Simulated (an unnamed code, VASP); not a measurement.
# Cross-check of Sn between VASP and the unnamed code, part 4 of 4

One calculation is typed for both programs; each brings its own data sets. How far apart do they land? Of the first pair: The structure shown is the end of the unnamed-code relaxation below.

VASP 6.6.1 and the unnamed code.

So far. Step 3 (VASP: single point, PBEsol, cell relaxed in part, pair …): The run ends at a pressure of -0.62 GPa, with forces up to 1.9e-4 eV/Å.

### 6. VASP: single point, PBEsol, start cell, pair 2

Level of this step: PBEsol; plane waves and PAW (Sn_d) (VASP).

The same cell, functional, mesh and smearing now go to VASP, with its own data sets.

INCAR reads:

```
SYSTEM = Sn
PREC = Accurate
ENCUT = 400
EDIFF = 1E-06
NELM = 120
ISMEAR = 0
SIGMA = 0.015
LREAL = .FALSE.
ALGO = Normal
GGA = PS
NBANDS = 20
LORBIT = 11
LWAVE = .FALSE.
LCHARG = .FALSE.
ISIF = 2
ISYM = 2
LASPH = .TRUE.
GGA_COMPAT = .FALSE.
KPAR = 2
```

POSCAR reads:

```
Sn
1.0
   -0.0920800000      3.2756770000      3.2756770000
    3.2756770000     -0.0920800000      3.2756770000
    3.2756770000      3.2756770000     -0.0920800000
Sn
2
Direct
    0.4980643335      0.4980643335      0.4980643335
    0.7519355890      0.7519355890      0.7519355890
```

KPOINTS reads:

```
Points of the shifted mesh
1728
Reciprocal
 0.0416666667  0.0416666667  0.0416666667 1
 0.0416666667  0.0416666667  0.1250000000 1
 0.0416666667  0.0416666667  0.2083333333 1
 0.0416666667  0.0416666667  0.2916666667 1
 0.0416666667  0.0416666667  0.3750000000 1
 0.0416666667  0.0416666667  0.4583333333 1
 0.0416666667  0.0416666667  0.5416666667 1
 0.0416666667  0.0416666667  0.6250000000 1
 0.0416666667  0.0416666667  0.7083333333 1
 0.0416666667  0.0416666667  0.7916666667 1
 0.0416666667  0.0416666667  0.8750000000 1
 0.0416666667  0.0416666667  0.9583333333 1
 0.0416666667  0.1250000000  0.0416666667 1
 0.0416666667  0.1250000000  0.1250000000 1
 0.0416666667  0.1250000000  0.2083333333 1
 0.0416666667  0.1250000000  0.2916666667 1
 0.0416666667  0.1250000000  0.3750000000 1
 0.0416666667  0.1250000000  0.4583333333 1
 0.0416666667  0.1250000000  0.5416666667 1
 0.0416666667  0.1250000000  0.6250000000 1
 0.0416666667  0.1250000000  0.7083333333 1
 0.0416666667  0.1250000000  0.7916666667 1
 0.0416666667  0.1250000000  0.8750000000 1
 0.0416666667  0.1250000000  0.9583333333 1
 0.0416666667  0.2083333333  0.0416666667 1
 0.0416666667  0.2083333333  0.1250000000 1
 0.0416666667  0.2083333333  0.2083333333 1
 0.0416666667  0.2083333333  0.2916666667 1
 0.0416666667  0.2083333333  0.3750000000 1
 0.0416666667  0.2083333333  0.4583333333 1
 0.0416666667  0.2083333333  0.5416666667 1
 0.0416666667  0.2083333333  0.6250000000 1
 0.0416666667  0.2083333333  0.7083333333 1
 0.0416666667  0.2083333333  0.7916666667 1
 0.0416666667  0.2083333333  0.8750000000 1
 0.0416666667  0.2083333333  0.9583333333 1
 0.0416666667  0.2916666667  0.0416666667 1
 0.0416666667  0.2916666667  0.1250000000 1
 0.0416666667  0.2916666667  0.2083333333 1
 0.0416666667  0.2916666667  0.2916666667 1
 0.0416666667  0.2916666667  0.3750000000 1
 0.0416666667  0.2916666667  0.4583333333 1
 0.0416666667  0.2916666667  0.5416666667 1
 0.0416666667  0.2916666667  0.6250000000 1
 0.0416666667  0.2916666667  0.7083333333 1
 0.0416666667  0.2916666667  0.7916666667 1
 0.0416666667  0.2916666667  0.8750000000 1
 0.0416666667  0.2916666667  0.9583333333 1
 0.0416666667  0.3750000000  0.0416666667 1
 0.0416666667  0.3750000000  0.1250000000 1
 0.0416666667  0.3750000000  0.2083333333 1
 0.0416666667  0.3750000000  0.2916666667 1
 0.0416666667  0.3750000000  0.3750000000 1
 0.0416666667  0.3750000000  0.4583333333 1
 0.0416666667  0.3750000000  0.5416666667 1
 0.0416666667  0.3750000000  0.6250000000 1
 0.0416666667  0.3750000000  0.7083333333 1
 0.0416666667  0.3750000000  0.7916666667 1
 0.0416666667  0.3750000000  0.8750000000 1
 0.0416666667  0.3750000000  0.9583333333 1
 0.0416666667  0.4583333333  0.0416666667 1
 0.0416666667  0.4583333333  0.1250000000 1
 0.0416666667  0.4583333333  0.2083333333 1
 0.0416666667  0.4583333333  0.2916666667 1
 0.0416666667  0.4583333333  0.3750000000 1
 0.0416666667  0.4583333333  0.4583333333 1
 0.0416666667  0.4583333333  0.5416666667 1
 0.0416666667  0.4583333333  0.6250000000 1
 0.0416666667  0.4583333333  0.7083333333 1
 0.0416666667  0.4583333333  0.7916666667 1
 0.0416666667  0.4583333333  0.8750000000 1
 0.0416666667  0.4583333333  0.9583333333 1
 0.0416666667  0.5416666667  0.0416666667 1
 0.0416666667  0.5416666667  0.1250000000 1
 0.0416666667  0.5416666667  0.2083333333 1
 0.0416666667  0.5416666667  0.2916666667 1
 0.0416666667  0.5416666667  0.3750000000 1
 0.0416666667  0.5416666667  0.4583333333 1
 0.0416666667  0.5416666667  0.5416666667 1
 0.0416666667  0.5416666667  0.6250000000 1
 0.0416666667  0.5416666667  0.7083333333 1
 0.0416666667  0.5416666667  0.7916666667 1
 0.0416666667  0.5416666667  0.8750000000 1
 0.0416666667  0.5416666667  0.9583333333 1
 0.0416666667  0.6250000000  0.0416666667 1
 0.0416666667  0.6250000000  0.1250000000 1
 0.0416666667  0.6250000000  0.2083333333 1
 0.0416666667  0.6250000000  0.2916666667 1
 0.0416666667  0.6250000000  0.3750000000 1
 0.0416666667  0.6250000000  0.4583333333 1
 0.0416666667  0.6250000000  0.5416666667 1
 0.0416666667  0.6250000000  0.6250000000 1
 0.0416666667  0.6250000000  0.7083333333 1
 0.0416666667  0.6250000000  0.7916666667 1
 0.0416666667  0.6250000000  0.8750000000 1
 0.0416666667  0.6250000000  0.9583333333 1
 0.0416666667  0.7083333333  0.0416666667 1
 0.0416666667  0.7083333333  0.1250000000 1
 0.0416666667  0.7083333333  0.2083333333 1
 0.0416666667  0.7083333333  0.2916666667 1
 0.0416666667  0.7083333333  0.3750000000 1
 0.0416666667  0.7083333333  0.4583333333 1
 0.0416666667  0.7083333333  0.5416666667 1
 0.0416666667  0.7083333333  0.6250000000 1
 0.0416666667  0.7083333333  0.7083333333 1
 0.0416666667  0.7083333333  0.7916666667 1
 0.0416666667  0.7083333333  0.8750000000 1
 0.0416666667  0.7083333333  0.9583333333 1
 0.0416666667  0.7916666667  0.0416666667 1
 0.0416666667  0.7916666667  0.1250000000 1
 0.0416666667  0.7916666667  0.2083333333 1
 0.0416666667  0.7916666667  0.2916666667 1
[... 1390 lines left out ...]
 0.8750000000  0.4583333333  0.1250000000 1
 0.8750000000  0.4583333333  0.2083333333 1
 0.8750000000  0.4583333333  0.2916666667 1
 0.8750000000  0.4583333333  0.3750000000 1
 0.8750000000  0.4583333333  0.4583333333 1
 0.8750000000  0.4583333333  0.5416666667 1
 0.8750000000  0.4583333333  0.6250000000 1
 0.8750000000  0.4583333333  0.7083333333 1
 0.8750000000  0.4583333333  0.7916666667 1
 0.8750000000  0.4583333333  0.8750000000 1
 0.8750000000  0.4583333333  0.9583333333 1
 0.8750000000  0.5416666667  0.0416666667 1
 0.8750000000  0.5416666667  0.1250000000 1
 0.8750000000  0.5416666667  0.2083333333 1
 0.8750000000  0.5416666667  0.2916666667 1
 0.8750000000  0.5416666667  0.3750000000 1
 0.8750000000  0.5416666667  0.4583333333 1
 0.8750000000  0.5416666667  0.5416666667 1
 0.8750000000  0.5416666667  0.6250000000 1
 0.8750000000  0.5416666667  0.7083333333 1
 0.8750000000  0.5416666667  0.7916666667 1
 0.8750000000  0.5416666667  0.8750000000 1
 0.8750000000  0.5416666667  0.9583333333 1
 0.8750000000  0.6250000000  0.0416666667 1
 0.8750000000  0.6250000000  0.1250000000 1
 0.8750000000  0.6250000000  0.2083333333 1
 0.8750000000  0.6250000000  0.2916666667 1
 0.8750000000  0.6250000000  0.3750000000 1
 0.8750000000  0.6250000000  0.4583333333 1
 0.8750000000  0.6250000000  0.5416666667 1
 0.8750000000  0.6250000000  0.6250000000 1
 0.8750000000  0.6250000000  0.7083333333 1
 0.8750000000  0.6250000000  0.7916666667 1
 0.8750000000  0.6250000000  0.8750000000 1
 0.8750000000  0.6250000000  0.9583333333 1
 0.8750000000  0.7083333333  0.0416666667 1
 0.8750000000  0.7083333333  0.1250000000 1
 0.8750000000  0.7083333333  0.2083333333 1
 0.8750000000  0.7083333333  0.2916666667 1
 0.8750000000  0.7083333333  0.3750000000 1
 0.8750000000  0.7083333333  0.4583333333 1
 0.8750000000  0.7083333333  0.5416666667 1
 0.8750000000  0.7083333333  0.6250000000 1
 0.8750000000  0.7083333333  0.7083333333 1
 0.8750000000  0.7083333333  0.7916666667 1
 0.8750000000  0.7083333333  0.8750000000 1
 0.8750000000  0.7083333333  0.9583333333 1
 0.8750000000  0.7916666667  0.0416666667 1
 0.8750000000  0.7916666667  0.1250000000 1
 0.8750000000  0.7916666667  0.2083333333 1
 0.8750000000  0.7916666667  0.2916666667 1
 0.8750000000  0.7916666667  0.3750000000 1
 0.8750000000  0.7916666667  0.4583333333 1
 0.8750000000  0.7916666667  0.5416666667 1
 0.8750000000  0.7916666667  0.6250000000 1
 0.8750000000  0.7916666667  0.7083333333 1
 0.8750000000  0.7916666667  0.7916666667 1
 0.8750000000  0.7916666667  0.8750000000 1
 0.8750000000  0.7916666667  0.9583333333 1
 0.8750000000  0.8750000000  0.0416666667 1
 0.8750000000  0.8750000000  0.1250000000 1
 0.8750000000  0.8750000000  0.2083333333 1
 0.8750000000  0.8750000000  0.2916666667 1
 0.8750000000  0.8750000000  0.3750000000 1
 0.8750000000  0.8750000000  0.4583333333 1
 0.8750000000  0.8750000000  0.5416666667 1
 0.8750000000  0.8750000000  0.6250000000 1
 0.8750000000  0.8750000000  0.7083333333 1
 0.8750000000  0.8750000000  0.7916666667 1
 0.8750000000  0.8750000000  0.8750000000 1
 0.8750000000  0.8750000000  0.9583333333 1
 0.8750000000  0.9583333333  0.0416666667 1
 0.8750000000  0.9583333333  0.1250000000 1
 0.8750000000  0.9583333333  0.2083333333 1
 0.8750000000  0.9583333333  0.2916666667 1
 0.8750000000  0.9583333333  0.3750000000 1
 0.8750000000  0.9583333333  0.4583333333 1
 0.8750000000  0.9583333333  0.5416666667 1
 0.8750000000  0.9583333333  0.6250000000 1
 0.8750000000  0.9583333333  0.7083333333 1
 0.8750000000  0.9583333333  0.7916666667 1
 0.8750000000  0.9583333333  0.8750000000 1
 0.8750000000  0.9583333333  0.9583333333 1
 0.9583333333  0.0416666667  0.0416666667 1
 0.9583333333  0.0416666667  0.1250000000 1
 0.9583333333  0.0416666667  0.2083333333 1
 0.9583333333  0.0416666667  0.2916666667 1
 0.9583333333  0.0416666667  0.3750000000 1
 0.9583333333  0.0416666667  0.4583333333 1
 0.9583333333  0.0416666667  0.5416666667 1
 0.9583333333  0.0416666667  0.6250000000 1
 0.9583333333  0.0416666667  0.7083333333 1
 0.9583333333  0.0416666667  0.7916666667 1
 0.9583333333  0.0416666667  0.8750000000 1
 0.9583333333  0.0416666667  0.9583333333 1
 0.9583333333  0.1250000000  0.0416666667 1
 0.9583333333  0.1250000000  0.1250000000 1
 0.9583333333  0.1250000000  0.2083333333 1
 0.9583333333  0.1250000000  0.2916666667 1
 0.9583333333  0.1250000000  0.3750000000 1
 0.9583333333  0.1250000000  0.4583333333 1
 0.9583333333  0.1250000000  0.5416666667 1
 0.9583333333  0.1250000000  0.6250000000 1
 0.9583333333  0.1250000000  0.7083333333 1
 0.9583333333  0.1250000000  0.7916666667 1
 0.9583333333  0.1250000000  0.8750000000 1
 0.9583333333  0.1250000000  0.9583333333 1
 0.9583333333  0.2083333333  0.0416666667 1
 0.9583333333  0.2083333333  0.1250000000 1
 0.9583333333  0.2083333333  0.2083333333 1
 0.9583333333  0.2083333333  0.2916666667 1
 0.9583333333  0.2083333333  0.3750000000 1
 0.9583333333  0.2083333333  0.4583333333 1
 0.9583333333  0.2083333333  0.5416666667 1
 0.9583333333  0.2083333333  0.6250000000 1
 0.9583333333  0.2083333333  0.7083333333 1
 0.9583333333  0.2083333333  0.7916666667 1
 0.9583333333  0.2083333333  0.8750000000 1
 0.9583333333  0.2083333333  0.9583333333 1
 0.9583333333  0.2916666667  0.0416666667 1
 0.9583333333  0.2916666667  0.1250000000 1
 0.9583333333  0.2916666667  0.2083333333 1
 0.9583333333  0.2916666667  0.2916666667 1
 0.9583333333  0.2916666667  0.3750000000 1
 0.9583333333  0.2916666667  0.4583333333 1
 0.9583333333  0.2916666667  0.5416666667 1
 0.9583333333  0.2916666667  0.6250000000 1
 0.9583333333  0.2916666667  0.7083333333 1
 0.9583333333  0.2916666667  0.7916666667 1
 0.9583333333  0.2916666667  0.8750000000 1
 0.9583333333  0.2916666667  0.9583333333 1
 0.9583333333  0.3750000000  0.0416666667 1
 0.9583333333  0.3750000000  0.1250000000 1
 0.9583333333  0.3750000000  0.2083333333 1
 0.9583333333  0.3750000000  0.2916666667 1
 0.9583333333  0.3750000000  0.3750000000 1
 0.9583333333  0.3750000000  0.4583333333 1
 0.9583333333  0.3750000000  0.5416666667 1
 0.9583333333  0.3750000000  0.6250000000 1
 0.9583333333  0.3750000000  0.7083333333 1
 0.9583333333  0.3750000000  0.7916666667 1
 0.9583333333  0.3750000000  0.8750000000 1
 0.9583333333  0.3750000000  0.9583333333 1
 0.9583333333  0.4583333333  0.0416666667 1
 0.9583333333  0.4583333333  0.1250000000 1
 0.9583333333  0.4583333333  0.2083333333 1
 0.9583333333  0.4583333333  0.2916666667 1
 0.9583333333  0.4583333333  0.3750000000 1
 0.9583333333  0.4583333333  0.4583333333 1
 0.9583333333  0.4583333333  0.5416666667 1
 0.9583333333  0.4583333333  0.6250000000 1
 0.9583333333  0.4583333333  0.7083333333 1
 0.9583333333  0.4583333333  0.7916666667 1
 0.9583333333  0.4583333333  0.8750000000 1
 0.9583333333  0.4583333333  0.9583333333 1
 0.9583333333  0.5416666667  0.0416666667 1
 0.9583333333  0.5416666667  0.1250000000 1
 0.9583333333  0.5416666667  0.2083333333 1
 0.9583333333  0.5416666667  0.2916666667 1
 0.9583333333  0.5416666667  0.3750000000 1
 0.9583333333  0.5416666667  0.4583333333 1
 0.9583333333  0.5416666667  0.5416666667 1
 0.9583333333  0.5416666667  0.6250000000 1
 0.9583333333  0.5416666667  0.7083333333 1
 0.9583333333  0.5416666667  0.7916666667 1
 0.9583333333  0.5416666667  0.8750000000 1
 0.9583333333  0.5416666667  0.9583333333 1
 0.9583333333  0.6250000000  0.0416666667 1
 0.9583333333  0.6250000000  0.1250000000 1
 0.9583333333  0.6250000000  0.2083333333 1
 0.9583333333  0.6250000000  0.2916666667 1
 0.9583333333  0.6250000000  0.3750000000 1
 0.9583333333  0.6250000000  0.4583333333 1
 0.9583333333  0.6250000000  0.5416666667 1
 0.9583333333  0.6250000000  0.6250000000 1
 0.9583333333  0.6250000000  0.7083333333 1
 0.9583333333  0.6250000000  0.7916666667 1
 0.9583333333  0.6250000000  0.8750000000 1
 0.9583333333  0.6250000000  0.9583333333 1
 0.9583333333  0.7083333333  0.0416666667 1
 0.9583333333  0.7083333333  0.1250000000 1
 0.9583333333  0.7083333333  0.2083333333 1
 0.9583333333  0.7083333333  0.2916666667 1
 0.9583333333  0.7083333333  0.3750000000 1
 0.9583333333  0.7083333333  0.4583333333 1
 0.9583333333  0.7083333333  0.5416666667 1
 0.9583333333  0.7083333333  0.6250000000 1
 0.9583333333  0.7083333333  0.7083333333 1
 0.9583333333  0.7083333333  0.7916666667 1
 0.9583333333  0.7083333333  0.8750000000 1
 0.9583333333  0.7083333333  0.9583333333 1
 0.9583333333  0.7916666667  0.0416666667 1
 0.9583333333  0.7916666667  0.1250000000 1
 0.9583333333  0.7916666667  0.2083333333 1
 0.9583333333  0.7916666667  0.2916666667 1
 0.9583333333  0.7916666667  0.3750000000 1
 0.9583333333  0.7916666667  0.4583333333 1
 0.9583333333  0.7916666667  0.5416666667 1
 0.9583333333  0.7916666667  0.6250000000 1
 0.9583333333  0.7916666667  0.7083333333 1
 0.9583333333  0.7916666667  0.7916666667 1
 0.9583333333  0.7916666667  0.8750000000 1
 0.9583333333  0.7916666667  0.9583333333 1
 0.9583333333  0.8750000000  0.0416666667 1
 0.9583333333  0.8750000000  0.1250000000 1
 0.9583333333  0.8750000000  0.2083333333 1
 0.9583333333  0.8750000000  0.2916666667 1
 0.9583333333  0.8750000000  0.3750000000 1
 0.9583333333  0.8750000000  0.4583333333 1
 0.9583333333  0.8750000000  0.5416666667 1
 0.9583333333  0.8750000000  0.6250000000 1
 0.9583333333  0.8750000000  0.7083333333 1
 0.9583333333  0.8750000000  0.7916666667 1
 0.9583333333  0.8750000000  0.8750000000 1
 0.9583333333  0.8750000000  0.9583333333 1
 0.9583333333  0.9583333333  0.0416666667 1
 0.9583333333  0.9583333333  0.1250000000 1
 0.9583333333  0.9583333333  0.2083333333 1
 0.9583333333  0.9583333333  0.2916666667 1
 0.9583333333  0.9583333333  0.3750000000 1
 0.9583333333  0.9583333333  0.4583333333 1
 0.9583333333  0.9583333333  0.5416666667 1
 0.9583333333  0.9583333333  0.6250000000 1
 0.9583333333  0.9583333333  0.7083333333 1
 0.9583333333  0.9583333333  0.7916666667 1
 0.9583333333  0.9583333333  0.8750000000 1
 0.9583333333  0.9583333333  0.9583333333 1
```

Potentials, in the order of the species: Sn_d (PBE family, release 64).

Command:

```console
$ mpirun -np 2 vasp_std
```

Numbers of over 12 decimals in the logs are rounded to 6 here.

The program printed:

```text
[banner, memory and clock lines left out]
running    2 mpi-ranks, on    1 nodes
[...]
[... a notice as in an earlier step ...]

 LDA part: xc-table for (Slater+PW92), standard interpolation
 POSCAR, INCAR and KPOINTS ok, starting setup
[...]
entering main loop
       N       E                     dE             d eps       ncg     rms          rms(c)
DAV:   1     0.206341926288E+03    0.20634E+03   -0.13260E+04 69672   0.171E+03
DAV:   2     0.129444889199E+02   -0.19340E+03   -0.19003E+03 69476   0.397E+02
DAV:   3    -0.785866003501E+01   -0.20803E+02   -0.20698E+02 79556   0.134E+02
DAV:   4    -0.849848364676E+01   -0.63982E+00   -0.63955E+00 77924   0.270E+01
[...]
DAV:  10    -0.843285778031E+01   -0.36913E-04   -0.42251E-05 76260   0.500E-02    0.523E-03
DAV:  11    -0.843286013006E+01   -0.23498E-05   -0.36507E-06 62856   0.153E-02    0.207E-03
DAV:  12    -0.843286034573E+01   -0.21567E-06   -0.94831E-07 61220   0.941E-03
   1 F= -.84328603E+01 E0= -.84328508E+01  d E =-.191310E-04
```

Hardware: 2 MPI ranks of Intel Xeon Platinum 8259CL at 2.50GHz (Skylake/Cascade Lake), shared host.

OUTCAR, selected parts (step 6):

```text
  Total       -0.8172519     -0.8172519     -0.8172519      0.3670904      0.3670904      0.3670904
  in kB      -17.8731586    -17.8731586    -17.8731586      8.0282038      8.0282038      8.0282038
  external PRESSURE =     -17.8731586 kB  Pullay stress =       0.0000000 kB

 POSITION                                       TOTAL-FORCE (eV/Angst)
 -----------------------------------------------------------------------------------
      3.21713      3.21713      3.21713        -0.042098     -0.042098     -0.042098
      4.85696      4.85696      4.85696         0.042098      0.042098      0.042098
 -----------------------------------------------------------------------------------
    total drift:                               -0.000000     -0.000000     -0.000000

  FREE ENERGIE OF THE ION-ELECTRON SYSTEM (eV)
  ---------------------------------------------------
  free  energy   TOTEN  =        -8.4328603457 eV

  energy  without entropy=       -8.4328412148  energy(sigma->0) =       -8.43285078

[... 1 part as in an earlier step ...]

[... 2 further parts left out ...]
[key lines of the parts left out:]
E-fermi :   4.7647
```

The run ends at a pressure of -1.79 GPa, with forces up to 0.073 eV/Å.

### 7. Comparison

What differs besides the data sets and the points named for the pairs above, as far as they apply: the cutoff is 420 eV in the unnamed code and 400 eV in VASP. Total energies have different zeros and are not compared.

Forces (eV/Å; atoms numbered as in POSCAR):

```csv
atom,"unnamed code x, y, z","VASP x, y, z"
Sn1,"-0.042, -0.042, -0.042","-0.042, -0.042, -0.042"
Sn2,"0.042, 0.042, 0.042","0.042, 0.042, 0.042"
```

The forces differ by 0.3 meV/Å r.m.s., which is 0.8 % of the r.m.s. force of 0.042 eV/Å (both taken over all components).

### 8. Summary of results

```
difference in pressure (single point, PBEsol, cell relaxed in part, pair 1) : 0.057 GPa
r.m.s. force difference (single point, PBEsol, start cell, pair 2)          : 0.34 meV/Å
```

The difference in pressure is 0.057 GPa (single point, PBEsol, cell relaxed in part, pair 1), within the 1 GPa picked in this series as the mark of a large difference. How closely two codes agree says nothing of how well the functional describes the real material.

[Lines on the potential files, build, host, timing and source positions are cut from VASP's logs without a mark.]

[Logs are printed without paths, hosts, clocks, repeated set-up lines and the standing remarks that a program may print on its own settings, such as how far it seeks lower states.]

[Hosts, paths, dates, database ids (printed as entryN), source tags and the programs' standing remarks are cut or masked in the printed files.]

[VASP runs that did not converge can be left out without a line of their own.]
